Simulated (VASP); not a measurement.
# TlBi2 (P2/m) in VASP: a series of runs

TlBi2 is run at these levels: PBEsol; tasks: single point.

Everything below comes from runs of VASP 6.6.1. Logs are shortened: lines on timing, memory, paths and dates and some standing lists are left out, and cuts for length are marked.

### Step 1. The cell of the first run

The typed cell holds 3 atoms: a = 5.481 Å, b = 5.640 Å, c = 3.346 Å, α = 90.00°, β = 90.00°, γ = 119.07°.

### Step 2. Single point, PBEsol (uniaxial strain along a: -3.0 %)

The input, INCAR:

```
PREC     = Accurate       # precision mode
ENCUT    = 520            # plane-wave cutoff, eV
EDIFF    = 1E-6           # SCF threshold, eV
ISMEAR   = 0              # smearing method
SIGMA    = 0.1            # smearing width, eV
LREAL    = False          # projectors in reciprocal space
LASPH    = True           # aspherical terms in the spheres
NELM     = 60             # most SCF steps
ALGO     = Fast           # electronic algorithm
ISIF     = 2              # what is computed and relaxed
LWAVE    = False          # write WAVECAR
LCHARG   = False          # write CHGCAR
GGA      = PS             # functional
NBANDS   = 28             # bands
```

The input, KPOINTS:

```
regular mesh
0
Gamma
  9 9 12
```

The input, POSCAR:

```
TlBi2
1.0
    5.4807299357      0.0000000000      0.0000000000
   -2.7403649678      4.9299481863      0.0000000000
    0.0000000000      0.0000000000      3.3461590166
Tl Bi
1 2
Direct
    0.0000000000      0.0000000000      0.0000000000
    0.6652949087      0.3311396025      0.5000000000
    0.3347050913      0.6688603975      0.5000000000
```

Potentials or basis: VASP PAW PBE potentials, release 64 (Tl_d, Bi_d).

Launch:

```bash
> cat potpaw_PBE.64/Tl_d/POTCAR potpaw_PBE.64/Bi_d/POTCAR > POTCAR
> mpirun -np 1 vasp_std > vasp.out
```

OUTCAR:

```text
PREC = Accurate
   ENCUT = 520
   EDIFF = 1E-6
   ISMEAR = 0
   LREAL = False
   LASPH = True
   NELM = 60
   ISIF = 2
   GGA = PS

 ion  position               nearest neighbor table
   1  0.000  0.000  0.000-   2 3.60   2 3.60   3 3.60   3 3.60   2 3.60   3 3.60   2 3.60   3 3.60
                             2 3.70   2 3.70   3 3.70   3 3.70
   2  0.665  0.331  0.500-   3 3.20   3 3.21   3 3.27   1 3.60   1 3.60   1 3.60   1 3.60   1 3.70
                             1 3.70
   3  0.335  0.669  0.500-   2 3.20   2 3.21   2 3.27   1 3.60   1 3.60   1 3.60   1 3.60   1 3.70
                             1 3.70

  LATTYP: Found a base centered orthorhombic cell.
 ALAT       =     5.4807299357
 B/A-ratio  =     1.7990115346
 C/A-ratio  =     0.6105316365

  Lattice vectors:

 A1 = (   2.7403649678,  -4.9299481863,   0.0000000000)
 A2 = (   2.7403649679,   4.9299481863,   0.0000000000)
 A3 = (   0.0000000000,   0.0000000000,   3.3461590166)

Analysis of symmetry for initial positions (statically):
=====================================================================
 Subroutine PRICEL returns:
 Original cell was already a primitive cell.

 Routine SETGRP: Setting up the symmetry group for a
 base centered orthorhombic supercell.

 Subroutine GETGRP returns: Found  4 space group operations
 (whereof  4 operations were pure point group operations)
 out of a pool of  8 trial point group operations.

The static configuration has the point symmetry C_2h.

Analysis of symmetry for dynamics (positions and initial velocities):
=====================================================================
 Subroutine PRICEL returns:
 Original cell was already a primitive cell.

 Routine SETGRP: Setting up the symmetry group for a
 base centered orthorhombic supercell.

 Subroutine GETGRP returns: Found  4 space group operations
 (whereof  4 operations were pure point group operations)
 out of a pool of  8 trial point group operations.

The dynamic configuration has the point symmetry C_2h.

 Subroutine INISYM returns: Found  4 space group operations
 (whereof  4 operations are pure point group operations),
 and found     1 'primitive' translations

----------------------------------------------------------------------------------------

[... 90 lines left out ...]
   LSORBIT =      F    spin-orbit coupling
   LASPH  =      T    aspherical Exc in radial PAW
   ENCUT  =  520.0 eV  38.22 Ry    6.18 a.u.  10.19 10.49  6.22*2*pi/ulx,y,z
   NELM   =     60;   NELMIN=  2; NELMDL= -5     # of ELM steps
   EDIFF  = 0.1E-05   stopping-criterion for ELM
   LREAL  =      F    real-space projection
   EDIFFG = 0.1E-04   stopping-criterion for IOM
   NSW    =      0    number of steps for IOM
   IBRION =     -1    ionic relax: 0-MD 1-quasi-New 2-CG
   NFREE  =      0    steps in history (QN), initial steepest desc. (CG)
   ISIF   =      2    stress and relaxation
   ISYM   =      2    0-nonsym 1-usesym 2-fastsym
   POTIM  = 0.5000    time-step for ionic-motion
   TEBEG  =    0.0;   TEEND  =   0.0 temperature during run
   PSTRESS=    0.0 pullay stress
   NELECT =      43.0000    total number of electrons
   NUPDOWN=      -1.0000    fix difference up-down
   EMIN   =  10.00;   EMAX   =-10.00  energy-range for DOS
   EFERMI =   0.00;   METHOD = LEGACY
   ISMEAR =     0;   SIGMA  =   0.10  broadening in eV -4-tet -1-fermi 0-gaus
   EFERMI_NEDOS =   21; number of points for ismear=-14 and -15
   IALGO  =     68    algorithm
   IMIX   =      4    mixing-type and parameters
     AMIX     =   0.40;   BMIX     =  1.00
     AMIX_MAG =   1.60;   BMIX_MAG =  1.00
  volume/ion in A,a.u.               =      30.14       203.38
  Fermi-wavevector in a.u.,A,eV,Ry     =   1.277875  2.414835 22.217848  1.632966
  Thomas-Fermi vector in A             =   2.410450
   LORBIT       =      0    0 simple, 1 ext, 2 COOP (PROOUT), +10 PAW based schemes
   GGA     = PS    functional components
   LHFCALC =     F    Hartree Fock is set to
   AEXX    =    0.0000 exact exchange contribution
   IVDW    =     0    specifies the selected vdW correction
   LEPSILON=     F    determine dielectric tensor
   LRPA    =     F    only Hartree local field effects (RPA)
 non-spin polarized calculation
 RMM-DIIS sequential band-by-band and
 Gauss-broadening in eV      SIGMA  =   0.10
  energy-cutoff  :      520.00
  volume of cell :       90.41
 maximum number of plane-waves:      2454
 NGX is ok and might be reduce to    42
   NGX = 21   NGY = 21   NGZ = 13

 number of electron      43.0000011 magnetization

 Free energy of the ion-electron system (eV)
  ---------------------------------------------------
  ext. energy  EPLUGINS =         0.00000000
  ---------------------------------------------------
  free energy    TOTEN  =       -11.31916681 eV

  energy without entropy =      -11.31189489  energy(sigma->0) =      -11.31553085

 E-fermi :   7.3770     XC(G=0): -10.4129

 val. band max:        7.3768591534   @ k =   0.2222   0.1111   0.4167
 cond. band min:       7.3794835838   @ k =   0.2222  -0.3333  -0.4167
 fundamental gap:      0.0026244304
 Fermi energy:         7.3770343246

 k-point     1 :       0.0000    0.0000    0.0000
  band No.  band energies     occupation
      1     -15.5730      2.00000
      2     -15.4853      2.00000
      3     -15.4544      2.00000
      4     -15.4512      2.00000
      5     -15.3903      2.00000
      6     -15.3873      2.00000
[... 733 lines left out ...]
     27      14.2333      0.00000
     28      15.8507      0.00000

 [... further k-points ...]

------------------------ aborting loop because EDIFF is reached ----------------------------------------

  FORCE on cell =-STRESS in cart. coord.  units (eV):
  Direction    XX          YY          ZZ          XY          YZ          ZX
  --------------------------------------------------------------------------------------
  -------------------------------------------------------------------------------------
  Total        0.9854841      0.3644815     -0.0766238     -0.0121235      0.0000000      0.0000000
  in kB       17.4635643      6.4589025     -1.3578345     -0.2148378      0.0000000      0.0000000
  external PRESSURE =       7.5215441 kB  Pullay stress =       0.0000000 kB

 VOLUME and BASIS-vectors are now :
 -----------------------------------------------------------------------------
  energy-cutoff  :      520.00
  volume of cell :       90.41
      direct lattice vectors                 reciprocal lattice vectors
     5.480729936  0.000000000  0.000000000     0.182457449  0.101420944  0.000000000
    -2.740364968  4.929948186  0.000000000     0.000000000  0.202841888  0.000000000
     0.000000000  0.000000000  3.346159017     0.000000000  0.000000000  0.298850113

 POSITION                                       TOTAL-FORCE (eV/Angst)
 -----------------------------------------------------------------------------------
      0.00000      0.00000      0.00000        -0.000000      0.000000      0.000000
      2.73886      1.63250      1.67308         0.009582     -0.044479      0.000000
      0.00151      3.29745      1.67308        -0.009582      0.044479     -0.000000
 -----------------------------------------------------------------------------------
    total drift:                               -0.000000      0.000000      0.000000

  FREE ENERGIE OF THE ION-ELECTRON SYSTEM (eV)
  ---------------------------------------------------
  free  energy   TOTEN  =       -11.3191668122 eV

  energy  without entropy=      -11.3118948948  energy(sigma->0) =      -11.31553085
```

Run time: 4.8 min. Hardware: 1 thread of Intel Xeon 6975P-C (Granite Rapids), shared host; peak memory 0.71 GiB.

Results:

| Property | Result |
| --- | --- |
| Free energy | -11.3192 eV |
| Pressure | 0.8 GPa |
| Largest force | 0.045 eV/Å |
| Band gap on the k mesh | zero (an odd number of electrons rules out a gap without spin polarisation) |

Forces in eV/Å, atoms in the order of the input:
```
Tl   0.000  0.000  0.000
Bi   0.010 -0.044  0.000
Bi  -0.010  0.044  0.000
```

Stress tensor (GPa, compression positive):
```
 1.75 -0.02  0.00
-0.02  0.65  0.00
 0.00  0.00 -0.14
```

Caveat: the cell differs from its parent crystal (uniaxial strain along a: -3.0 %); the PAW data sets were made with another functional, which shifts forces and pressure a little; spin-orbit coupling is left out, which moves the levels of the heavy elements.

### Step 3. Single point, PBEsol (uniaxial strain along a: -3.0 %, then relaxed in part)

The input, INCAR:

```
SYSTEM = TlBi2
PREC     = Accurate       ! precision mode
ENCUT    = 520            ! plane-wave cutoff, eV
EDIFF    = 1E-6           ! SCF threshold, eV
ISMEAR   = 0              ! smearing method
SIGMA    = 0.1            ! smearing width, eV
LREAL    = .False.        ! projectors in reciprocal space
LASPH    = .True.         ! aspherical terms in the spheres
NELM     = 100            ! most SCF steps
ALGO     = Fast           ! electronic algorithm
ISIF     = 2              ! what is computed and relaxed
LWAVE    = .False.        ! write WAVECAR
LCHARG   = .False.        ! write CHGCAR
GGA      = PS             ! functional
NBANDS   = 28             ! bands
```

The input, KPOINTS:

```
regular mesh
0
Gamma
  9 9 12
  0 0 0
```

The input, POSCAR:

```
TlBi2
1.0
    5.4807075765     -0.0156553205      0.0000000000
   -2.7544358393      4.9887658576      0.0000000000
    0.0000000000      0.0000000000      3.3360730499
Tl Bi
1 2
Direct
    0.0000000000      0.0000000000      0.0000000000
    0.6636757351      0.3288919558      0.5000000000
    0.3363242649      0.6711080442      0.5000000000
```

Potentials or basis: VASP PAW PBE potentials, release 64 (Tl_d, Bi_d).

Launch:

```bash
> cat potpaw_PBE.64/Tl_d/POTCAR potpaw_PBE.64/Bi_d/POTCAR > POTCAR
> mpirun -np 1 vasp_std > vasp.out
```

It took 5.3 min on 1 thread of Intel Xeon 6975P-C (Granite Rapids), shared host; peak memory 0.71 GiB.

The run converged. Its results:

| Item | Value |
| --- | --- |
| Free energy | -11.3218 eV |
| Pressure | 0.4 GPa |
| Largest force | 0.005 eV/Å |
| Band gap on the k mesh | zero (an odd number of electrons rules out a gap without spin polarisation) |

Forces in eV/Å, atoms in the order of the input:
```
Tl   0.000  0.000  0.000
Bi   0.005  0.002  0.000
Bi  -0.005 -0.002  0.000
```

Stress tensor (GPa, compression positive):
```
 1.22  0.09  0.00
 0.09 -0.01  0.00
 0.00  0.00 -0.08
```

Levels at points of the mesh, in eV from the Fermi level:
```tsv
k point	band 19	band 20	band 21	band 22	band 23	band 24	band 25	band 26
(0.00, 0.00, 0.00)	-3.31	-3.19	-2.03	-1.93	2.35	5.76	6.57	6.72
(0.00, 0.00, 0.50)	-1.93	-1.85	-1.84	-1.68	-0.27	1.54	1.59	2.04
```

Caveat: the cell differs from its parent crystal (uniaxial strain along a: -3.0 %, then relaxed in part); the PAW data sets were made with another functional, which shifts forces and pressure a little; spin-orbit coupling is left out, which moves the levels of the heavy elements.
